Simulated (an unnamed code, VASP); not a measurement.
## HfTe3: VASP beside the unnamed code

Aim: how closely do two programs agree when they are given the same cell, functional and k mesh? The cell is taken from a series of runs on this material, whose earlier steps may have relaxed, scaled, displaced or heated it; both programs get it as it stands.

Method: plane waves, with VASP 6.6.1 beside it; PBE, in the unnamed code.

### Step 1. The structure

The structure is monoclinic, space group P2_1/m (No. 11). The conventional cell has a = 5.947 Å, b = 3.985 Å, c = 10.419 Å, α = 90.00°, β = 97.83°, γ = 90.00°. Nearest to Hf lie 8 Te at 2.93 to 3.19 Å. Te has 1 Te at 2.77 Å and 2 Hf at 2.95 Å nearest. Te has 4 Hf at 2.93 to 3.19 Å nearest. Nearest to Te lie 1 Te at 2.77 Å and 2 Hf at 2.97 Å. Farther neighbours and most contacts between anions are not listed.

As a file:

```
Hf Te
1.0
     5.94675    0.00000    0.00000
     0.00000    3.98451    0.00000
    -1.41911    0.00000   10.32160
Hf Te
2 6
Direct
  0.28725 0.75000 0.15903
  0.71275 0.25000 0.84097
  0.43865 0.75000 0.67997
  0.56135 0.25000 0.32003
  0.76262 0.75000 0.04953
  0.23738 0.25000 0.95047
  0.90236 0.75000 0.67333
  0.09764 0.25000 0.32667
```

### Step 2. VASP: relaxation of cell and atoms, PBE

The relaxed volume is the usual yardstick between codes: in a stiff, nearly cubic crystal its relative difference is about their pressure difference at one cell divided by the bulk modulus.

Lines of VASP's logs that name or quote its potential files are left out.

Input file INCAR:

```
SYSTEM = HfTe3
PREC = Accurate
ENCUT = 500
EDIFF = 1E-07
NELM = 120
ISMEAR = 0
SIGMA = 0.1
LREAL = .FALSE.
ALGO = Normal
GGA = PE
NBANDS = 36
LASPH = .TRUE.
LORBIT = 11
LWAVE = .FALSE.
LCHARG = .FALSE.
ISIF = 3
IBRION = 2
NSW = 80
EDIFFG = -0.005
GGA_COMPAT = .FALSE.
NELMIN = 4
KPAR = 2
```

Input file POSCAR:

```
HfTe3
1.0
    5.9467530000      0.0000000000      0.0000000000
    0.0000000000      3.9845080000      0.0000000000
   -1.4191060000      0.0000000000     10.3215980000
Hf Te
2 6
Direct
    0.2872548876      0.7500000000      0.1590253757
    0.7127451124      0.2500000000      0.8409746243
    0.4386488887      0.7500000000      0.6799735855
    0.5613511113      0.2500000000      0.3200264145
    0.7626237049      0.7500000000      0.0495296368
    0.2373761270      0.2500000000      0.9504703632
    0.9023558908      0.7500000000      0.6733292655
    0.0976441092      0.2500000000      0.3266707345
```

Input file KPOINTS:

```
Automatic mesh
0
Gamma
6 8 4
0 0 0
```

Potentials, in the order of the species: Hf_pv and Te (PBE family, release 64).

Run with:

```bash
> mpirun -np 2 vasp_std
```

Numbers of over 12 decimals in the logs are rounded to 6 here.

Log:

```text
[banner, memory and clock lines left out]
running    2 mpi-ranks, on    1 nodes
 distrk:  each k-point on    1 cores,    2 groups
 distr:  one band on    1 cores,    1 groups

 POSCAR found type information on POSCAR HfTe
 POSCAR found :  2 types and       8 ions
 LDA part: xc-table for (Slater+PW92), standard interpolation
 POSCAR, INCAR and KPOINTS ok, starting setup
 FFT: planning ... GRIDC
 FFT: planning ... GRID_SOFT
 FFT: planning ... GRID
 WAVECAR not read
 entering main loop
       N       E                     dE             d eps       ncg     rms          rms(c)
DAV:   1     0.282272003716E+03    0.28227E+03   -0.23933E+04  5456   0.128E+03
DAV:   2    -0.215141200977E+02   -0.30379E+03   -0.29601E+03  6224   0.250E+02
DAV:   3    -0.445508172695E+02   -0.23037E+02   -0.22735E+02  6132   0.573E+01
DAV:   4    -0.452430458049E+02   -0.69223E+00   -0.68865E+00  7144   0.110E+01
DAV:   5    -0.452628477712E+02   -0.19802E-01   -0.19782E-01  7072   0.176E+00    0.537E+01
DAV:   6    -0.437532224810E+02    0.15096E+01   -0.53087E+00  5896   0.719E+00    0.364E+01
DAV:   7    -0.436750282774E+02    0.78194E-01   -0.16794E+00  6212   0.541E+00    0.434E+00
DAV:   8    -0.436144777022E+02    0.60551E-01   -0.37393E-01  6264   0.240E+00    0.216E+00
DAV:   9    -0.436126216617E+02    0.18560E-02   -0.32784E-02  6244   0.671E-01    0.115E+00
DAV:  10    -0.436115565942E+02    0.10651E-02   -0.99372E-03  6504   0.389E-01    0.423E-01
DAV:  11    -0.436113883072E+02    0.16829E-03   -0.18896E-03  6540   0.149E-01    0.124E-01
DAV:  12    -0.436113926170E+02   -0.43098E-05   -0.15177E-04  6164   0.465E-02    0.793E-02
DAV:  13    -0.436114012507E+02   -0.86337E-05   -0.27606E-05  6824   0.197E-02    0.368E-02
DAV:  14    -0.436114015886E+02   -0.33790E-06   -0.11137E-05  5888   0.136E-02    0.105E-02
DAV:  15    -0.436114023513E+02   -0.76267E-06   -0.20658E-06  6296   0.582E-03    0.866E-03
DAV:  16    -0.436114023961E+02   -0.44873E-07   -0.49936E-07  6112   0.252E-03
   1 F= -.43611402E+02 E0= -.43601761E+02  d E =-.436114E+02
[... from here on, the cycles between the ionic steps are left out ...]
   2 F= -.43652487E+02 E0= -.43642559E+02  d E =-.410847E-01
   3 F= -.43652927E+02 E0= -.43642890E+02  d E =-.415242E-01
  40 F= -.43699051E+02 E0= -.43690445E+02  d E =-.211163E-04
  41 F= -.43699046E+02 E0= -.43690440E+02  d E =-.156256E-04
  42 F= -.43699056E+02 E0= -.43690450E+02  d E =-.258846E-04
  43 F= -.43699056E+02 E0= -.43690449E+02  d E =-.256492E-04
  44 F= -.43699067E+02 E0= -.43690464E+02  d E =-.107861E-04
  45 F= -.43699068E+02 E0= -.43690467E+02  d E =-.125848E-04
  46 F= -.43699069E+02 E0= -.43690471E+02  d E =-.133936E-04
  47 F= -.43699077E+02 E0= -.43690479E+02  d E =-.770921E-05
  48 F= -.43699084E+02 E0= -.43690487E+02  d E =-.152588E-04
  49 F= -.43699091E+02 E0= -.43690475E+02  d E =-.686576E-05
  50 F= -.43699092E+02 E0= -.43690467E+02  d E =-.712263E-05
 curvature:  -0.76 expect dE=-0.590E-05 dE for cont linesearch -0.137E-08
 trial: gam= 0.42023 g(F)=  0.389E-05 g(S)=  0.389E-05 ort = 0.228E-06 (trialstep = 0.745E+00)
 search vector abs. value=  0.131E-04
 bond charge predicted
       N       E                     dE             d eps       ncg     rms          rms(c)
DAV:   1    -0.436990965763E+02   -0.49444E-05   -0.29274E-04  5048   0.793E-02    0.192E-02
DAV:   2    -0.436990962947E+02    0.28157E-06   -0.17180E-05  6276   0.179E-02    0.680E-03
DAV:   3    -0.436990959101E+02    0.38457E-06   -0.89702E-07  6572   0.426E-03    0.368E-03
DAV:   4    -0.436990959252E+02   -0.15059E-07   -0.25486E-07  4524   0.220E-03
  51 F= -.43699096E+02 E0= -.43690457E+02  d E =-.432495E-05
 trial-energy change:   -0.000004  1 .order   -0.000004   -0.000006   -0.000002
 step:   1.1745(harm=  1.1745)  dis= 0.00052  next Energy=   -43.699096 (dE=-0.463E-05)
 reached required accuracy - stopping structural energy minimisation
```

OUTCAR, selected parts (step 2):

```text
ion  position               nearest neighbor table
   1  0.287  0.750  0.159-   6 2.93   6 2.93   4 2.95   4 2.95   8 2.97   8 2.97   5 3.17   5 3.19

  LATTYP: Found a simple monoclinic cell.
 ALAT       =     5.9467530000
 B/A-ratio  =     0.6700308555
 C/A-ratio  =     1.7519976022
 COS(beta)  =    -0.1362076275

 Subroutine GETGRP returns: Found  4 space group operations
 (whereof  2 operations were pure point group operations)

The static configuration has the point symmetry S_2 .
 The point group associated with its full space group is C_2h.

 Found     70 irreducible k-points:

   k-points           NKPTS =     70   k-points in BZ     NKDIM =     70   number of bands    NBANDS=     36

   dimension x,y,z NGX =    48 NGY =   30 NGZ =   80
   dimension x,y,z NGXF=    96 NGYF=   60 NGZF=  160

   ENCUT  =  500.0 eV  36.75 Ry    6.06 a.u.  10.84  7.26 19.00*2*pi/ulx,y,z

   NELECT =      56.0000    total number of electrons

 k-points in reciprocal lattice and weights: Automatic mesh
   0.00000000  0.00000000  0.00000000       0.005
   0.16666667  0.00000000  0.00000000       0.010
   0.33333333  0.00000000  0.00000000       0.010
   0.50000000  0.00000000  0.00000000       0.005
   0.00000000  0.12500000  0.00000000       0.010
   0.16666667  0.12500000  0.00000000       0.021
   0.33333333  0.12500000  0.00000000       0.021
   0.50000000  0.12500000  0.00000000       0.010
   0.00000000  0.25000000  0.00000000       0.010
[...]
0.33333333  0.50000000  0.50000000       0.010
   0.50000000  0.50000000  0.50000000       0.005

 average (electrostatic) potential at core
       1 -37.5464       2 -37.5464       3 -88.7124       4 -88.7124       5 -88.5991
       6 -88.5991       7 -88.7132       8 -88.7132

 E-fermi :   5.4441

 k-point     1 :       0.0000    0.0000    0.0000
  band No.  band energies     occupation
    ...
     22       4.3237      2.00000
     23       4.7559      2.00000
     24       4.8514      2.00000
     25       5.2292      1.99763
     26       5.3093      1.94341
     27       5.6895      0.00052
     28       6.0828      0.00000
     29       6.1008      0.00000
     30       6.4483      0.00000
     31       7.6409      0.00000
    ...

 k-point     2 :       0.1667    0.0000    0.0000
  band No.  band energies     occupation
    ...
     23       4.4248      2.00000
     24       5.0274      2.00000
     25       5.0719      2.00000
     26       5.3131      1.93609
     27       5.3441      1.84267
     28       5.9898      0.00000
     29       6.1316      0.00000
     30       6.5528      0.00000
     31       7.4299      0.00000
     32       7.6018      0.00000
    ...

 k-point     3 :       0.3333    0.0000    0.0000
  band No.  band energies     occupation
    ...
     23       4.1455      2.00000
     24       4.7383      2.00000
     25       4.9685      2.00000
     26       5.1185      2.00000
     27       5.4203      1.26381
     28       5.7527      0.00001
     29       6.1973      0.00000
     30       6.2266      0.00000
     31       6.3851      0.00000
     32       6.7667      0.00000
    ...

  Total        0.0016420     -0.0064867     -0.0114786      0.0000000      0.0000000      0.0041508
  in kB        0.0107452     -0.0424486     -0.0751153      0.0000000      0.0000000      0.0271629
  external PRESSURE =      -0.0356062 kB  Pullay stress =       0.0000000 kB

  energy-cutoff  :      500.00
  volume of cell :      244.83
      direct lattice vectors                 reciprocal lattice vectors
     5.950491086  0.000000000  0.006185255     0.168029993  0.000000000  0.022476757
     0.000000000  3.904774695  0.000000000     0.000000000  0.256096722  0.000000000
    -1.409319471  0.000000000 10.535681066    -0.000098647  0.000000000  0.094902358

 POSITION                                       TOTAL-FORCE (eV/Angst)
 -----------------------------------------------------------------------------------
      1.48685      2.92858      1.70510        -0.001465     -0.000000     -0.000305
      3.05432      0.97619      8.83677         0.001465      0.000000      0.000305
      1.60420      2.92858      7.17770         0.003035     -0.000000     -0.000022
      2.93697      0.97619      3.36416        -0.003035      0.000000      0.000022
      4.46616      2.92858      0.52850        -0.000578     -0.000000     -0.001081
      0.07501      0.97619     10.01336         0.000578      0.000000      0.001081
      4.49602      2.92858      7.16008         0.000820      0.000000     -0.000981
      0.04515      0.97619      3.38179        -0.000820     -0.000000      0.000981
 -----------------------------------------------------------------------------------
    total drift:                                0.000255     -0.000000      0.000000

  FREE ENERGIE OF THE ION-ELECTRON SYSTEM (eV)
  ---------------------------------------------------
  free  energy   TOTEN  =       -43.6990959252 eV

  energy  without entropy=      -43.6818174804  energy(sigma->0) =      -43.69045670

 reached required accuracy - stopping structural energy minimisation

 total charge
# of ion       s       p       d       tot
------------------------------------------
    1        0.277   6.337   1.492   8.106
    2        0.277   6.337   1.492   8.106
    3        1.401   1.945   0.042   3.387
    4        1.401   1.945   0.042   3.387
    5        1.368   1.987   0.037   3.392
    6        1.368   1.987   0.037   3.392
    7        1.400   1.944   0.041   3.386
    8        1.400   1.944   0.041   3.386
--------------------------------------------------
tot          8.893  24.426   3.223  36.542

[... 3 further parts left out ...]
```

Harder data sets than Hf_pv exist (the GW ones), and pressures, volumes and forces can shift noticeably with them. The run keeps the 4 symmetry operations of its start, so it cannot find a distortion of lower symmetry.

[end of part 1 of 2]

[Lines on the potential files, build, host, timing and source positions are cut from VASP's logs without a mark.]

[Logs are printed without paths, hosts, clocks, repeated set-up lines and the standing remarks that a program may print on its own settings, such as how far it seeks lower states.]

[Hosts, paths, dates, database ids (printed as entryN), source tags and the programs' standing remarks are cut or masked in the printed files.]

[VASP runs that did not converge can be left out without a line of their own.]
